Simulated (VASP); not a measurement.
# Native point defects of ZrB2, part 4 of 8

Wanted: a map of the native defects of ZrB2, all in one supercell and at one level. The start is a cell from a database of measured crystal structures.

VASP 6.6.1, plane waves and PAW; the level of theory is named at each step.

Still holding for the runs below: The k-mesh is coarse for a metal.

So far. Step 4 (Reference B): The run ended after 4 ionic steps, 0.005 eV below its first step, once forces and stress met EDIFFG = -0.02. Step 4 (Reference B): Energy at zero smearing: -80.37193 eV.

### 5. Reference Zr

This step: PBE; plane waves and PAW (Zr_sv) (VASP 6.6.1).

System of this step: Zr. The structure is hexagonal, space group P6_3/mmc (No. 194). Conventional cell: a = 3.230 Å, b = 3.230 Å, c = 5.145 Å, α = 90.00°, β = 90.00°, γ = 120.00°. Nearest to Zr lie 12 Zr at 3.18 to 3.23 Å.

The reference for Zr is its crystal, relaxed at the cutoff of the large cell.

The input, INCAR:

```
SYSTEM = Zr
PREC = Normal
ENCUT = 320
EDIFF = 1E-05
NELM = 120
ISMEAR = 1
SIGMA = 0.1
LREAL = Auto
ALGO = Fast
GGA = PE
NBANDS = 18
LASPH = .TRUE.
LORBIT = 11
LWAVE = .FALSE.
LCHARG = .FALSE.
KPAR = 8
IBRION = 2
NSW = 25
ISIF = 3
EDIFFG = -0.02
POTIM = 0.4
```

The input, POSCAR:

```
Zr
1.0
    3.2300000000      0.0000000000      0.0000000000
   -1.6150000000      2.7972620542      0.0000000000
    0.0000000000      0.0000000000      5.1453900000
Zr
2
Direct
    0.0000000000      0.0000000000      0.0000000000
    0.3333333333      0.6666666667      0.5000000000
```

The input, KPOINTS:

```
Automatic mesh
0
Gamma
9 9 5
0 0 0
```

The projector-augmented-wave data sets are Zr_sv (PBE family, release 64).

On the command line:

```sh
$ mpirun -np 8 vasp_std
```

Log:

```text
[banner, memory and clock lines left out]
running    8 mpi-ranks, on    1 nodes
 distrk:  each k-point on    1 cores,    8 groups
 distr:  one band on    1 cores,    1 groups

 POSCAR found type information on POSCAR Zr
 POSCAR found :  1 types and       2 ions
 [... a notice as in an earlier step ...]

|                                                                             |
|               ----> ADVICE to this user running VASP <----                  |
|                                                                             |
|     You have a (more or less) 'small supercell' and for smaller cells       |
|     it is recommended to use the reciprocal-space projection scheme!        |
|     The real-space optimization is not efficient for small cells and it     |
|     is also less accurate ...                                               |
|     Therefore, set LREAL=.FALSE. in the INCAR file.                         |
|                                                                             |

 LDA part: xc-table for (Slater+PW92), standard interpolation
 POSCAR, INCAR and KPOINTS ok, starting setup
 FFT: planning ... GRIDC
 FFT: planning ... GRID_SOFT
 FFT: planning ... GRID
 WAVECAR not read
 entering main loop
       N       E                     dE             d eps       ncg     rms          rms(c)
DAV:   1     0.159126078935E+03    0.15913E+03   -0.10603E+04  1296   0.946E+02
DAV:   2    -0.761670748520E+01   -0.16674E+03   -0.16418E+03  1578   0.309E+02
DAV:   3    -0.175519959663E+02   -0.99353E+01   -0.98154E+01  2274   0.545E+01
DAV:   4    -0.177542446052E+02   -0.20225E+00   -0.20202E+00  1546   0.760E+00
DAV:   5    -0.177597719889E+02   -0.55274E-02   -0.55248E-02  1846   0.923E-01    0.143E+01
RMM:   6    -0.171513755371E+02    0.60840E+00   -0.83249E-01  1325   0.668E+00    0.588E+00
RMM:   7    -0.170190144833E+02    0.13236E+00   -0.82799E-01  1347   0.551E+00    0.116E+00
RMM:   8    -0.170309343217E+02   -0.11920E-01   -0.10393E-01  1501   0.229E+00    0.670E-01
RMM:   9    -0.170339037052E+02   -0.29694E-02   -0.37869E-02  1613   0.118E+00    0.350E-01
RMM:  10    -0.170331114937E+02    0.79221E-03   -0.10255E-02  1397   0.872E-01    0.149E-01
RMM:  11    -0.170332036955E+02   -0.92202E-04   -0.25361E-03  1655   0.316E-01    0.303E-02
RMM:  12    -0.170332669430E+02   -0.63247E-04   -0.77295E-04  1750   0.140E-01    0.154E-02
RMM:  13    -0.170333005598E+02   -0.33617E-04   -0.27205E-04  1561   0.814E-02    0.957E-03
RMM:  14    -0.170333142774E+02   -0.13718E-04   -0.13377E-04  1395   0.538E-02    0.147E-03
RMM:  15    -0.170333203042E+02   -0.60268E-05   -0.51723E-05  1183   0.363E-02
   1 F= -.17033320E+02 E0= -.17032895E+02  d E =-.170333E+02
 curvature:   0.00 expect dE= 0.000E+00 dE for cont linesearch  0.000E+00
 trial: gam= 0.00000 g(F)=  0.306E-46 g(S)=  0.125E-02 ort = 0.000E+00 (trialstep = 0.100E+01)
 search vector abs. value=  0.125E-02
 bond charge predicted
       N       E                     dE             d eps       ncg     rms          rms(c)
DAV:   1    -0.170395863736E+02   -0.62721E-02   -0.27201E-01  1556   0.462E+00    0.518E-01
RMM:   2    -0.170350624145E+02    0.45240E-02   -0.76453E-03  1398   0.756E-01    0.207E-01
RMM:   3    -0.170339885264E+02    0.10739E-02   -0.45661E-03  1443   0.501E-01    0.107E-01
RMM:   4    -0.170341753300E+02   -0.18680E-03   -0.14349E-03  1611   0.210E-01    0.456E-02
RMM:   5    -0.170342141863E+02   -0.38856E-04   -0.56337E-04  1679   0.129E-01    0.399E-02
RMM:   6    -0.170342526916E+02   -0.38505E-04   -0.23058E-04  1497   0.667E-02    0.565E-02
RMM:   7    -0.170342410914E+02    0.11600E-04   -0.73925E-05  1461   0.652E-02    0.141E-02
RMM:   8    -0.170342439752E+02   -0.28838E-05   -0.19911E-05  1036   0.263E-02
   2 F= -.17034244E+02 E0= -.17033843E+02  d E =-.923671E-03
[...]
3 F= -.17034351E+02 E0= -.17033965E+02  d E =-.103074E-02
[...]
4 F= -.17034361E+02 E0= -.17033980E+02  d E =-.104101E-02
[...]
5 F= -.17034350E+02 E0= -.17033979E+02  d E =-.102954E-02
[...]
6 F= -.17034228E+02 E0= -.17033882E+02  d E =-.907492E-03
[...]
7 F= -.17034344E+02 E0= -.17033975E+02  d E =-.102378E-02
[...]
8 F= -.17034438E+02 E0= -.17034133E+02  d E =-.943522E-04
 trial-energy change:   -0.000094  1 .order   -0.000068   -0.000253    0.000117
 step:   0.7801(harm=  0.7801)  dis= 0.00000  next Energy=   -17.034431 (dE=-0.867E-04)
 bond charge predicted
       N       E                     dE             d eps       ncg     rms          rms(c)
DAV:   1    -0.170347990431E+02   -0.37027E-03   -0.11612E-02  1512   0.977E-01    0.152E-01
RMM:   2    -0.170344978586E+02    0.30118E-03   -0.59290E-04  1391   0.216E-01    0.560E-02
RMM:   3    -0.170344342362E+02    0.63622E-04   -0.40372E-04  1435   0.143E-01    0.393E-02
RMM:   4    -0.170344550145E+02   -0.20778E-04   -0.99901E-05  1201   0.565E-02    0.183E-02
RMM:   5    -0.170344576662E+02   -0.26517E-05   -0.52310E-05  1115   0.429E-02
   9 F= -.17034458E+02 E0= -.17034132E+02  d E =-.113585E-03
 curvature:  -0.54 expect dE=-0.200E-04 dE for cont linesearch -0.647E-06
 trial: gam=-0.14600 g(F)=  0.190E-47 g(S)=  0.368E-04 ort = 0.192E-04 (trialstep = 0.107E+01)
 search vector abs. value=  0.378E-04
 reached required accuracy - stopping structural energy minimisation
```

The job ended after 6.8 s (8 MPI ranks of Intel Xeon 6975P-C (Granite Rapids), shared host; peak memory 0.93 GiB; 48 s of CPU time).

Parts of OUTCAR (step 5):

```text
   k-points           NKPTS =     36   k-points in BZ     NKDIM =     36   number of bands    NBANDS=     18

   ENCUT  =  320.0 eV  23.52 Ry    4.85 a.u.   4.71  4.71  7.50*2*pi/ulx,y,z

   NELECT =      24.0000    total number of electrons

 E-fermi :   9.0695

 k-point     1 :       0.0000    0.0000    0.0000
  band No.  band energies     occupation
    ...
      6     -17.3024      2.00000
      7     -17.2827      2.00000
      8     -17.2827      2.00000
      9       3.4142      2.00000
     10       6.0098      2.00000
     11       9.9300     -0.00000
     12       9.9300     -0.00000
     13       9.9632     -0.00000
     14      10.1483     -0.00000
     15      10.6006     -0.00000
    ...

  Total        0.0308609      0.0308609      0.0015464      0.0000000      0.0000000      0.0000000
  in kB        1.0666777      1.0666777      0.0534508      0.0000000      0.0000000      0.0000000
  external PRESSURE =       0.7289354 kB  Pullay stress =       0.0000000 kB

 POSITION                                       TOTAL-FORCE (eV/Angst)
 -----------------------------------------------------------------------------------
      0.00000      0.00000      0.00000         0.000000      0.000000      0.000000
     -0.00000      1.85606      2.58952        -0.000000     -0.000000     -0.000000
 -----------------------------------------------------------------------------------
    total drift:                                0.000000     -0.000000     -0.000000

  FREE ENERGIE OF THE ION-ELECTRON SYSTEM (eV)
  ---------------------------------------------------
  free  energy   TOTEN  =       -17.0344576662 eV

  energy  without entropy=      -17.0334792880  energy(sigma->0) =      -17.03413154

[... 1 part as in an earlier step ...]

[... 15 further parts left out ...]
```

CONTCAR:

```
Zr
   1.00000000000000
     3.2147932156999177    0.0000000000000000    0.0000000000000000
    -1.6073966078499589    2.7840925926865943   -0.0000000000000000
     0.0000000000000000   -0.0000000000000000    5.1790469073018723
  Zr
     2
Direct
     0.0000000000000000    0.0000000000000000    0.0000000000000000
     0.3333333332999970    0.6666666667000030    0.5000000000000000
```

Relaxation path:

```csv
step,energy less that of the first step (eV),largest force (eV/Å),pressure (GPa),volume (Å³)
1,0.0000,0.0000,-0.18,46.49
2,-0.0009,0.0000,0.01,46.35
3,-0.0010,0.0000,0.19,46.29
4,-0.0010,0.0000,0.20,46.28
5,-0.0010,0.0000,0.17,46.25
6,-0.0009,0.0000,0.41,46.20
7,-0.0010,0.0000,0.23,46.25
8,-0.0011,0.0000,-0.01,46.40
9,-0.0011,0.0000,0.07,46.35
```

```csv
"conventional cell, symmetrised",before,after,change
a (Å),3.230,3.215,-0.5 %
b (Å),3.230,3.215,-0.5 %
c (Å),5.145,5.179,+0.7 %
volume (Å³/atom),23.24,23.18,-0.3 %
```

Final coordinates:

```xyz
2
Lattice="3.2148 0.0000 0.0000 -1.6074 2.7841 0.0000 0.0000 0.0000 5.1790" Properties=species:S:1:pos:R:3 pbc="T T T"
Zr    0.0000    0.0000    0.0000
Zr    0.0000    1.8561    2.5895
```

Numbers from this step:

```yaml
electronic_cycles: 57
electrons: 24
free_energy_toten: -17.03 eV
energy_at_zero_smearing: -17.03 eV
fermi_energy: 9.069 eV
metallic: yes
```

The run ended after 9 ionic steps, 0.001 eV below its first step, once forces and stress met EDIFFG = -0.02.

Energy at zero smearing: -17.03413 eV.

(Part 4 of 8 ends here.)

[Lines on the potential files, build, host, timing and source positions are cut from VASP's logs without a mark.]

[Logs are printed without paths, hosts, clocks, repeated set-up lines and the standing remarks that a program may print on its own settings, such as how far it seeks lower states.]

[Hosts, paths, dates, database ids (printed as entryN), source tags and the programs' standing remarks are cut or masked in the printed files.]

[Runs that stopped without an error message from VASP are left out.]

[In band tables of VASP the shares of atoms and orbitals are scaled to a sum of 1 inside the atoms' spheres.]
